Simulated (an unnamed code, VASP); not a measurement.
Two plane-wave programs on ZnPt3

File INCAR:

```
SYSTEM = ZnPt3
PREC = Accurate
ENCUT = 520
EDIFF = 1E-6
ISMEAR = 0
SIGMA = 0.15
LREAL = .False.
LASPH = .True.
NELM = 100
ALGO = Fast
ISIF = 2
LWAVE = .False.
LCHARG = .False.
GGA = PS
NBANDS = 29
```

Contents of KPOINTS:

```
Automatic mesh
0
Gamma
  12 12 12
  0 0 0
```

File POSCAR:

```
ZnPt3
1.0
    3.8402382915      0.0000000000      0.0000000000
    0.0000000000      3.8402382915      0.0000000000
    0.0000000000      0.0000000000      3.9443087492
Zn Pt
1 3
Direct
    0.0000000000      0.0000000000      0.0000000000
    0.0000000000      0.5000000000      0.5000000000
    0.5000000000      0.0000000000      0.5000000000
    0.5000000000      0.5000000000      0.0000000000
```

Input for the unnamed code:

```yaml
crystal:
  lattice:
    - [3.8402382915, 0.0, 0.0]
    - [0.0, 3.8402382915, 0.0]
    - [0.0, 0.0, 3.9443087492]
  atoms:
    - { symbol: Zn, position: [0.0, 0.0, 0.0] }
    - { symbol: Pt, position: [0.0, 0.5, 0.5] }
    - { symbol: Pt, position: [0.5, 0.0, 0.5] }
    - { symbol: Pt, position: [0.5, 0.5, 0.0] }
basis:
  ecutwfc: 520.0
kpoints:
  mp_grid: { grid: [12, 12, 12] }
hamiltonian:
  xc: pbesol
scf:
  occupations: { method: gaussian, width: 0.15 }
output:
  forces: true
  stress: true
  eigenvalues: true
```

Alike in both runs: task single point; functional PBEsol; k mesh 12 × 12 × 12; occupations gaussian, width 0.15 eV; no spin polarisation.

|  | VASP | unnamed code |
| --- | --- | --- |
| version | VASP 6.6.1 | unnamed code |
| potentials or method | VASP PAW PBE potentials, release 64 (Zn, Pt), cutoff 520 eV | scalar-relativistic, plane waves, PAW |
| valence electrons in the cell | 42 | 66 |

|  | VASP | unnamed code | unnamed code less VASP |
| --- | --- | --- | --- |
| gap on the k mesh at the Fermi level (eV) | none | none | - |
| pressure (GPa) | 0.2 | 0.2 | -0.05 |
| traceless stress, the component that is largest in VASP (GPa) | -2.04 | -2.04 | -0.006 |

VASP's potentials were made for PBE, not for PBEsol. A gap of «none» marks a metal or a gap that the smearing closes. With one functional, cell and mesh, what is left measures potentials, basis and numerics. VASP's potentials hold 42 valence electrons a cell and the unnamed code's 66, so a difference there can come from the potentials and not from the codes.

Spin-orbit coupling is off throughout.

Time and hardware:

- unnamed code: 12 s of wall time on 2 threads of an Arm Neoverse V2, started by `dft run input.yaml --threads 2 --pin off --max-ram 4096MiB --backend cpu --events-out ev --progress --plain --runs-dir out`.

Each run was timed once on a host shared with other jobs, which can slow it. A time includes anything else that the run computed. The unnamed code was a development build. These times show the scale of the cost.
